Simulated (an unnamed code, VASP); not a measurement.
**TiSi2 in two plane-wave programs**

Aim: how closely do two programs agree when they are given the same cell, functional and k mesh? Of the first pair: The structure shown is the end of the unnamed-code relaxation below.

Calculated with the unnamed code; plane waves, with VASP 6.6.1 beside it; PBEsol.

**1. Set-up**

Symmetry: Cmcm, No. 63, orthorhombic system. Conventional cell: a = 3.476 Å, b = 13.086 Å, c = 3.521 Å, α = 90.00°, β = 90.00°, γ = 90.00°. Si has 2 Si at 2.38 Å and 6 Ti at 2.53 to 2.75 Å nearest. Nearest to Si lie 4 Si at 2.47 Å and 4 Ti at 2.61 to 2.62 Å. Nearest to Ti lie 10 Si at 2.53 to 2.75 Å. Farther neighbours are not listed.

**2. The unnamed code: relaxation, PBEsol**

The unnamed code runs on its PAW soft_1 files.

This run makes the geometry at which the two programs are then compared.

The input, input.yaml:

```yaml
crystal:
  lattice:
    - [1.7360160555, -6.5630757476, 0.0]
    - [1.7360160555, 6.5630757476, 0.0]
    - [0.0, 0.0, 3.5149935785]
  atoms:
    - { symbol: Si, position: [0.5605559934, 0.4394440066, 0.75] }
    - { symbol: Si, position: [0.4394440066, 0.5605559934, 0.25] }
    - { symbol: Si, position: [0.2495696691, 0.7504303309, 0.75] }
    - { symbol: Si, position: [0.7504303309, 0.2495696691, 0.25] }
    - { symbol: Ti, position: [0.8979433292, 0.1020566708, 0.75] }
    - { symbol: Ti, position: [0.1020566708, 0.8979433292, 0.25] }
kpoints:
  mp_grid: { grid: [12, 12, 12] }
hamiltonian:
  xc: pbesol
  pseudopotentials: { kind: paw, paw: { folder: soft_1 }, xc_functional: pbe }
scf:
  occupations: { method: methfessel_paxton, width: 0.2 }
output:
  forces: true
  stress: true
  eigenvalues: true
relax:
  adjacent_minimum: "off"
  f_tol: 0.001
  max_steps: 60
  cell: { stress_tol: 0.01, fix: [volume] }
```

On the command line:

```console
$ dft run input.yaml --threads 8 --pin off --max-ram 16384MiB --backend cpu --events-out ev --progress --plain --runs-dir out
```

Numbers of over 12 decimals in the logs are rounded to 6 here.

The log of the run:

```text
Engine: dft, aarch64-unknown-linux-gnu
Pseudopotentials: kind: paw
Pseudopotential: Si, paw, valence charge 4, recommended cutoff 420 eV (normal), soft_1/Si.paw
Pseudopotential: Ti, paw, valence charge 12, recommended cutoff 420 eV (normal), soft_1/Ti.paw
Functional definition: PBEsol
  exchange = pbesol_x
  correlation = pbesol_c
Crystal: 6 atoms, lattice volume = 80.097 Å³
Basis set: ecut = 420 eV, 1563 PW (Γ), exchange–correlation on 96×96×48 points (8 copies of the dense FFT grid, shifted against one another)
Bands: 26, of which v1, the nominal top of the filled ones, is band 20 counted from 1 (19 counted from 0)
Symmetry: 8 space group operations
Space group: Cmcm (ITA 63), of the structure as read, at distance tolerance 4.3e-5 Å
k-points: 301 of 1728
Non-local potential: Si, projectors of the file, l = 0: 2, l = 1: 2, l = 2: 1
Non-local potential: Ti, projectors of the file, l = 0: 3, l = 1: 2, l = 2: 3, l = 3: 1
PAW form: soft (Blöchl's): semilocal exchange-correlation on the pseudo side does not see the compensation charge
PAW frozen core: Si, regenerated for the run's functional, and the local potential with it (the file was generated under x = pbe(κ = 0.804, μ = 0.219515), c = pbe(β = 0.066725))
PAW frozen core: Ti, regenerated for the run's functional, and the local potential with it (the file was generated under x = pbe(κ = 0.804, μ = 0.219515), c = pbe(β = 0.066725))
PAW one-centre angular grid: Si, 110 points (default); XC on 64 Gauss nodes
PAW one-centre angular grid: Ti, 590 points (default); XC on 64 Gauss nodes
Initial density: superposition of atomic densities (chi_scale 0.1, normalization cell, long waves kept (reshape's long-wave potential 0.03 eV rms))
Initial wavefunctions: pseudopotential atomic-orbital guess
Functional: x = pbesol(κ = 0.804, μ = 0.123457), c = pbesol(β = 0.046)
SCF iter   1: F=—  HF=-7438.469897 eV  |F-HF|=—  |Δ(HF+E_count)|=         —  Δρ=3.91e-2  dr2=2.88e0  ethr=3.10e-3  ⟨swp⟩=6.0  Hψ=35752  notcnv=0
preconditioner: auto → Kerker (q_TF=auto, 2.430 Å⁻¹)  [metal: Δε(μ)=0.004 eV  Ē_g=6.635 eV  σ=0.200 eV  W_gap=0.02  n_scr=18 (ndim 8)  ℏωp=20.3 eV  f_vac=0.000  D(μ)=1.62/eV (n_scr^D=10)]
SCF iter   2: F=—  HF=-7438.036305 eV  |F-HF|=—  |Δ(HF+E_count)|=   4.34e-1  S|Δr|=    0.00e0  Δρ=2.43e-2  dr2=1.13e0  ethr=3.10e-3  ⟨swp⟩=1.6  Hψ=10533  notcnv=0  defer=49
SCF iter   3: F=—  HF=-7437.749708 eV  |F-HF|=—  |Δ(HF+E_count)|=   2.87e-1  S|Δr|=    0.00e0  Δρ=2.63e-3  dr2=1.10e-2  ethr=2.83e-3  ⟨swp⟩=2.1  Hψ=12090  notcnv=0  defer=55
SCF iter   4: F=—  HF=-7437.747577 eV  |F-HF|=—  |Δ(HF+E_count)|=   2.13e-3  S|Δr|=    0.00e0  Δρ=1.04e-3  dr2=1.14e-3  ethr=2.74e-5  ⟨swp⟩=2.3  Hψ=12396  notcnv=0  defer=158
SCF iter   5: F=—  HF=-7437.747364 eV  |F-HF|=—  |Δ(HF+E_count)|=   2.12e-4  S|Δr|=    0.00e0  Δρ=2.26e-4  dr2=7.25e-5  ethr=2.84e-6  ⟨swp⟩=2.1  Hψ=9789  notcnv=0  defer=158
SCF iter   6: F=—  HF=-7437.747351 eV  |F-HF|=—  |Δ(HF+E_count)|=   1.29e-5  S|Δr|=    0.00e0  Δρ=3.99e-5  dr2=1.03e-6  ethr=1.81e-7  ⟨swp⟩=2.2  Hψ=10321  notcnv=0  defer=189
SCF iter   7: F=-7437.747351 eV  HF=-7437.747351 eV  |F-HF|=2.57e-8  |Δ(HF+E_count)|=   3.73e-7  S|Δr|=    0.00e0  Δρ=9.05e-6  dr2=3.76e-8  ethr=2.50e-10  ⟨swp⟩=8.6  Hψ=38187  notcnv=0
SCF 1 converged in 7 iterations: F = -7437.747351 eV  dr2 = 3.76e-8
  greatest PAW one-centre occupation: 0.998 electrons in one spin orbital (limit 2), on the Ti atom at site 5 (counted from 0), in its partial waves of l = 0
relax step   1: F+E_penalty+E_count = -7437.74735097 eV  Δ(F+E_penalty+E_count) = +0.000e0 eV  max|allowed force component| = 6.749e-2 eV/Å  Δτ_max = 0.0000 Å  P = +6.383 GPa  Ω = 80.097 Å³  fix = [volume]  reactions: volume +6.383 GPa  (7 SCF iters, dr2 threshold 1.00e-7 eV, accepted)
[...]
relax step   3: F+E_penalty+E_count = -7437.74863636 eV  Δ(F+E_penalty+E_count) = -1.469e-4 eV  max|allowed force component| = 1.727e-2 eV/Å  Δτ_max = 0.0018 Å  P = +6.139 GPa  Ω = 80.097 Å³  energy of the carried Pulay correction = -6.342e-18 eV  fix = [volume]  reactions: volume +6.139 GPa  (4 SCF iters, dr2 threshold 1.22e-7 eV, accepted)
[...]
relax step   4: F+E_penalty+E_count = -7437.74866081 eV  Δ(F+E_penalty+E_count) = -2.445e-5 eV  max|allowed force component| = 1.849e-3 eV/Å  Δτ_max = 0.0012 Å  P = +6.129 GPa  Ω = 80.097 Å³  energy of the carried Pulay correction = -6.342e-18 eV  fix = [volume]  reactions: volume +6.129 GPa  (4 SCF iters, dr2 threshold 1.87e-8 eV, accepted)
[...]
relax step   5: F+E_penalty+E_count = -7437.74866112 eV  Δ(F+E_penalty+E_count) = -3.096e-7 eV  max|allowed force component| = 2.686e-4 eV/Å  Δτ_max = 0.0001 Å  P = +6.127 GPa  Ω = 80.097 Å³  energy of the carried Pulay correction = +8.456e-18 eV  fix = [volume]  reactions: volume +6.127 GPa  (4 SCF iters, dr2 threshold 2.64e-10 eV, accepted)
[...]
relax step   6: F+E_penalty+E_count = -7437.74865759 eV  Δ(F+E_penalty+E_count) = +3.524e-6 eV  max|allowed force component| = 2.595e-4 eV/Å  Δτ_max = 0.0000 Å  P = +6.127 GPa  Ω = 80.097 Å³  fix = [volume]  reactions: volume +6.127 GPa  stress off target by 4.25e-3 GPa on what of the cell is left free  SCF on the basis re-selected at this cell (its energy is not comparable with the rows above)  (5 SCF iters)
basis re-selected at this cell: Δ(F+E_penalty+E_count) = +3.524e-6 eV, ΔP = +0.000 GPa vs the last step (what re-selecting the basis moved, of the pressure what is left beyond the Pulay correction that the steps carried, after the strain that the cell walked since its last selection, with what the two solves' SCF thresholds leave and, on support functions, any second-order correction that the steps lacked; it is no m [...]
SCF converged after 5 iterations
Stability not checked: this state was not tested for a lower state beside it, because cold or Methfessel-Paxton smearing, or corrected tetrahedra, fill the levels in a way that the test cannot read (fill_not_monotonic; see scf.lower_state_search)
Free energy (F): -7437.748658 eV
Harris-Foulkes:  -7437.748658 eV  (|F-HF|=0.00e0)
Internal energy: -7437.748490 eV  (E = F + TS)
E sigma→0 (E₀):  -7437.748616 eV
Entropy (-TS):   -0.000167 eV (-0.028 meV/atom)
Fermi energy:    13.771498 eV
--- Per-component energies (eV) ---
  E_band       = -189.637562
  E_kinetic    = 744.374619
  E_local      = -2117.604200  (includes V_loc(G=0)·N_el)
  E_nonlocal   = 217.057252
  E_hartree    = 908.387208
  E_xc         = -464.803154
  E_vxc        = -495.226372  (∫ρ·V_xc dr)
  E_paw        = -4026.755752  (= ΣΔE_a)
  E_vpaw       = -355.013266  (= ΣTr[D̂ρ^β])
  E_aug_tail   = -0.000022  (compensation charges beyond the density's cutoff)
  E_ewald      = -2698.809454
  E_core_change = 0.405012  (= ΣΔE_core)
  E_smearing   = -0.000167  (= −TS)
  E_closure    = -0.000000  (closes the sum)
  Σ components = -7437.748658   (vs F -7437.748658, Δ=0.00e0)
--- Forces (eV/Å), atoms counted from 1 ---
  atom   1  Si    -0.00000000     0.00025950     0.00000000
  atom   2  Si     0.00000000    -0.00025950    -0.00000000
  atom   3  Si     0.00000000    -0.00001994    -0.00000000
  atom   4  Si    -0.00000000     0.00001994     0.00000000
  atom   5  Ti     0.00000000    -0.00004313    -0.00000000
  atom   6  Ti    -0.00000000     0.00004313     0.00000000
  max |Σ_I F_I| component: 1.39e-17 eV/Å
--- Stress (GPa, compression-positive) ---
        6.131695      -0.000000      -0.000000
       -0.000000       6.126896       0.000000
       -0.000000       0.000000       6.123733
  P = ⅓ Tr σ = 6.1274 GPa (61.274 kbar)
--- Band table (eV; the first three rows and the last of 301) ---
  k-point 0: bands = [... 16 lower, 11.5184, 11.6983, 11.7879, 14.1840, 14.6074, 14.6753, 14.7345, 15.0872, ... 2 higher]
  k-point 1: bands = [... 16 lower, 11.5553, 11.6800, 12.0164, 14.0104, 14.3409, 14.5500, 15.0458, 15.3480, ... 2 higher]
  k-point 2: bands = [... 16 lower, 11.6592, 11.8006, 12.5597, 13.6567, 14.0773, 14.3216, 15.4547, 15.5509, ... 2 higher]
  k-point 300: bands = [... 16 lower, 11.5367, 11.5367, 12.8273, 12.8273, 14.4421, 14.4421, 15.5112, 15.5112, ... 2 higher]
--- Relaxed structure (5 steps of the walk, 5 accepted, 1 SCFs on fresh bases) ---
  F+E_penalty+E_count = -7437.74865759 eV   max|allowed force component| = 2.595e-4 eV/Å   (the final SCF, on the basis selected at the relaxed cell)
  cell:  # Å, volume = 80.0969 Å³
    - [1.738204, -6.543242, -2.9145449694958684e-19]
    - [1.738204, 6.543242, -2.914544969495821e-19]
    - [-5.901216650370646e-19, 0, 3.521211]
  atoms:
    - { symbol: Si, position: [0.561081, 0.438919, 0.750000] }
    - { symbol: Si, position: [0.438919, 0.561081, 0.25] }
    - { symbol: Si, position: [0.249505, 0.750495, 0.750000] }
    - { symbol: Si, position: [0.750495, 0.249505, 0.25] }
    - { symbol: Ti, position: [0.898342, 0.101658, 0.750000] }
    - { symbol: Ti, position: [0.101658, 0.898342, 0.25] }
```

The job ended after 21 s (8 threads of Arm Neoverse V2, shared host; peak memory 0.85 GiB).

In the SCF lines HF is the Harris–Foulkes energy and dr2 the Hartree energy of the density residual, in eV; the loop may stop once dr2 is under the threshold and the program's other checks hold. Hψ counts applications of the Hamiltonian.

**3. VASP: single point, PBEsol, cell relaxed in part, pair 1**

The same cell, functional, mesh and smearing now go to VASP, with its own data sets.

Lines of VASP's logs that name or quote its potential files are left out.

The input, INCAR:

```
SYSTEM = TiSi2
PREC = Accurate
ENCUT = 500
EDIFF = 1E-06
NELM = 120
ISMEAR = 1
SIGMA = 0.2
LREAL = .FALSE.
ALGO = Normal
GGA = PS
NBANDS = 26
LASPH = .TRUE.
LORBIT = 11
LWAVE = .FALSE.
LCHARG = .FALSE.
ISIF = 2
GGA_COMPAT = .FALSE.
KPAR = 2
```

The input, POSCAR:

```
TiSi2
1.0
    1.7382037629     -6.5432416570      0.0000000000
    1.7382037629      6.5432416570      0.0000000000
    0.0000000000      0.0000000000      3.5212109538
Si Ti
4 2
Direct
    0.5610812857      0.4389187143      0.7500000000
    0.4389187143      0.5610812857      0.2500000000
    0.2495045213      0.7504954787      0.7500000000
    0.7504954787      0.2495045213      0.2500000000
    0.8983415332      0.1016584668      0.7500000000
    0.1016584668      0.8983415332      0.2500000000
```

The input, KPOINTS:

```
Automatic mesh
0
Gamma
12 12 12
0 0 0
```

Potentials, in the order of the species: Si and Ti_sv (PBE family, release 64).

On the command line:

```console
$ mpirun -np 2 vasp_std
```

The log of the run:

```text
[banner, memory and clock lines left out]
running    2 mpi-ranks, on    1 nodes
 distrk:  each k-point on    1 cores,    2 groups
 distr:  one band on    1 cores,    1 groups

 POSCAR found type information on POSCAR SiTi
 POSCAR found :  2 types and       6 ions
|                                                                             |
|               ----> ADVICE to this user running VASP <----                  |
|                                                                             |
|     You enforced a specific xc type in the INCAR file but a different       |
|     [... a line on the potential file left out ...]
|     I HOPE YOU KNOW WHAT YOU ARE DOING!                                     |
|                                                                             |

 LDA part: xc-table for (Slater+PW92), standard interpolation
 POSCAR, INCAR and KPOINTS ok, starting setup
 FFT: planning ... GRIDC
 FFT: planning ... GRID_SOFT
 FFT: planning ... GRID
 WAVECAR not read
 entering main loop
       N       E                     dE             d eps       ncg     rms          rms(c)
DAV:   1     0.383985692513E+03    0.38399E+03   -0.18833E+04 15652   0.160E+03
DAV:   2     0.134894991280E+01   -0.38264E+03   -0.37603E+03 15676   0.462E+02
DAV:   3    -0.439107884491E+02   -0.45260E+02   -0.44632E+02 27200   0.130E+02
DAV:   4    -0.471283495234E+02   -0.32176E+01   -0.32005E+01 21414   0.324E+01
DAV:   5    -0.473158144063E+02   -0.18746E+00   -0.18738E+00 24468   0.682E+00    0.211E+01
DAV:   6    -0.442698586690E+02    0.30460E+01   -0.38891E+01 21716   0.462E+01    0.751E+00
DAV:   7    -0.437261970902E+02    0.54366E+00   -0.89931E+00 20890   0.220E+01    0.608E+00
DAV:   8    -0.436228197422E+02    0.10338E+00   -0.81378E-01 20966   0.697E+00    0.960E-01
DAV:   9    -0.436249355891E+02   -0.21158E-02   -0.58687E-02 23602   0.171E+00    0.628E-01
DAV:  10    -0.436256094916E+02   -0.67390E-03   -0.92791E-03 22346   0.811E-01    0.170E-01
DAV:  11    -0.436255695780E+02    0.39914E-04   -0.15752E-03 21418   0.307E-01    0.297E-02
DAV:  12    -0.436255651728E+02    0.44052E-05   -0.15276E-04 23358   0.915E-02    0.901E-03
DAV:  13    -0.436255645700E+02    0.60280E-06   -0.83898E-06 20494   0.264E-02
   1 F= -.43625565E+02 E0= -.43625506E+02  d E =-.175866E-03
```

Parts of OUTCAR (step 3):

```text
ion  position               nearest neighbor table
   1  0.561  0.439  0.750-   2 2.38   2 2.38   6 2.53   6 2.53   6 2.53   6 2.53   5 2.75   5 2.75
                             3 3.02   3 3.02   4 3.04   4 3.04
   2  0.439  0.561  0.250-   1 2.38   1 2.38   5 2.53   5 2.53   5 2.53   5 2.53   6 2.75   6 2.75
                             4 3.02   4 3.02   3 3.04   3 3.04
   3  0.250  0.750  0.750-   4 2.47   4 2.47   4 2.47   4 2.47   5 2.61   5 2.61   6 2.62   6 2.62
                             1 3.02   1 3.02   2 3.04   2 3.04
   4  0.750  0.250  0.250-   3 2.47   3 2.47   3 2.47   3 2.47   6 2.61   6 2.61   5 2.62   5 2.62
                             2 3.02   2 3.02   1 3.04   1 3.04
   5  0.898  0.102  0.750-   2 2.53   2 2.53   2 2.53   2 2.53   3 2.61   3 2.61   4 2.62   4 2.62
                             1 2.75   1 2.75
   6  0.102  0.898  0.250-   1 2.53   1 2.53   1 2.53   1 2.53   4 2.61   4 2.61   3 2.62   3 2.62
                             2 2.75   2 2.75

  LATTYP: Found a base centered orthorhombic cell.
 ALAT       =     3.4764075258
 B/A-ratio  =     3.7643697457
 C/A-ratio  =     1.0128878527

 Subroutine GETGRP returns: Found  8 space group operations
 (whereof  4 operations were pure point group operations)

The static configuration has the point symmetry C_2h.
 The point group associated with its full space group is D_2h.

 Found    301 irreducible k-points:

   k-points           NKPTS =    301   k-points in BZ     NKDIM =    301   number of bands    NBANDS=     26

   dimension x,y,z NGX =    50 NGY =   50 NGZ =   28
   dimension x,y,z NGXF=   100 NGYF=  100 NGZF=   56

   ENCUT  =  500.0 eV  36.75 Ry    6.06 a.u.  12.34 12.34  6.42*2*pi/ulx,y,z

   NELECT =      40.0000    total number of electrons

 k-points in reciprocal lattice and weights: Automatic mesh
   0.00000000  0.00000000  0.00000000       0.001
   0.08333333  0.00000000  0.00000000       0.002
   0.16666667  0.00000000  0.00000000       0.002
   0.25000000  0.00000000  0.00000000       0.002
   0.33333333  0.00000000  0.00000000       0.002
   0.41666667 -0.00000000  0.00000000       0.002
   0.50000000  0.00000000  0.00000000       0.001
   0.08333333  0.08333333  0.00000000       0.001
   0.16666667  0.08333333  0.00000000       0.002
[...]
-0.41666667  0.41666667  0.50000000       0.001
   0.50000000  0.50000000  0.50000000       0.001

 average (electrostatic) potential at core
       1 -78.0807       2 -78.0807       3 -78.1756       4 -78.1756       5 -69.0774
       6 -69.0774

 E-fermi :  11.2557

 k-point     1 :       0.0000    0.0000    0.0000
  band No.  band energies     occupation
    ...
     15       8.5824      2.00000
     16       8.7033      2.00000
     17       9.0057      2.00000
     18       9.1911      2.00000
     19       9.2782      2.00000
     20      11.6646     -0.01380
     21      12.0873     -0.00000
     22      12.1565     -0.00000
     23      12.2264     -0.00000
     24      12.5697     -0.00000
    ...

 k-point     2 :       0.0833    0.0000    0.0000
  band No.  band energies     occupation
    ...
     15       8.2592      2.00000
     16       8.6426      2.00000
     17       8.8818      2.00000
     18       9.4273      2.00000
     19       9.5780      2.00000
     20      11.6792     -0.01073
     21      11.7757     -0.00146
     22      12.2198     -0.00000
     23      12.2427     -0.00000
     24      12.4668     -0.00000
    ...

 k-point     3 :       0.1667    0.0000    0.0000
  band No.  band energies     occupation
    ...
     16       8.5377      2.00000
     17       8.7165      2.00000
     18       9.6531      2.00000
     19       9.9672      2.00000
     20      11.1210      1.90027
     21      11.8733     -0.00011
     22      12.1865     -0.00000
     23      12.3189     -0.00000
     24      12.3580     -0.00000
     25      13.0579     -0.00000
    ...

  Total        3.1246083      3.0893779      3.1354865      0.0000000     -0.0000000      0.0000000
  in kB       62.5015060     61.7967930     62.7191026      0.0000000     -0.0000000      0.0000000
  external PRESSURE =      62.3391339 kB  Pullay stress =       0.0000000 kB

  energy-cutoff  :      500.00
  volume of cell :       80.10
      direct lattice vectors                 reciprocal lattice vectors
     1.738203763 -6.543241657  0.000000000     0.287653272 -0.076414723  0.000000000
     1.738203763  6.543241657  0.000000000     0.287653272  0.076414723  0.000000000
     0.000000000  0.000000000  3.521210954     0.000000000  0.000000000  0.283993209

 POSITION                                       TOTAL-FORCE (eV/Angst)
 -----------------------------------------------------------------------------------
      1.73820     -0.79934      2.64091         0.000000     -0.000274     -0.000000
      1.73820      0.79934      0.88030         0.000000      0.000274     -0.000000
      1.73820      3.27810      2.64091         0.000000      0.000257      0.000000
      1.73820     -3.27810      0.88030         0.000000     -0.000257      0.000000
      1.73820     -5.21289      2.64091         0.000000     -0.000753      0.000000
      1.73820      5.21289      0.88030         0.000000      0.000753      0.000000
 -----------------------------------------------------------------------------------
    total drift:                                0.000000      0.000000      0.000000

  FREE ENERGIE OF THE ION-ELECTRON SYSTEM (eV)
  ---------------------------------------------------
  free  energy   TOTEN  =       -43.6255645700 eV

  energy  without entropy=      -43.6253887041  energy(sigma->0) =      -43.62550595

 total charge
# of ion       s       p       d       tot
------------------------------------------
    1        0.771   0.938   0.000   1.709
    2        0.771   0.938   0.000   1.709
    3        0.747   0.915   0.000   1.662
    4        0.747   0.915   0.000   1.662
    5        2.174   6.165   2.179  10.519
    6        2.174   6.165   2.179  10.519
--------------------------------------------------
tot          7.384  16.037   4.359  27.780

[... 3 further parts left out ...]
```

The run ends at a pressure of 6.23 GPa, with forces up to 7.5e-4 eV/Å.

**4. Side by side**

Known differences besides the potentials themselves: the cutoff is 420 eV in the unnamed code and 500 eV in VASP; the unnamed code makes its cores anew for this functional, VASP keeps those of its PBE data sets; the unnamed code's pressure holds a Pulay correction, VASP's none. Total energies have different zeros and are not compared.

The two programs side by side:

```csv
quantity,unnamed code,VASP,difference
pressure (GPa),6.13,6.23,-0.11
```

(Continued in part 2 of 2.)

[Lines on the potential files, build, host, timing and source positions are cut from VASP's logs without a mark.]

[Logs are printed without paths, hosts, clocks, repeated set-up lines and the standing remarks that a program may print on its own settings, such as how far it seeks lower states.]

[Hosts, paths, dates, database ids (printed as entryN), source tags and the programs' standing remarks are cut or masked in the printed files.]

[VASP runs that did not converge can be left out without a line of their own.]
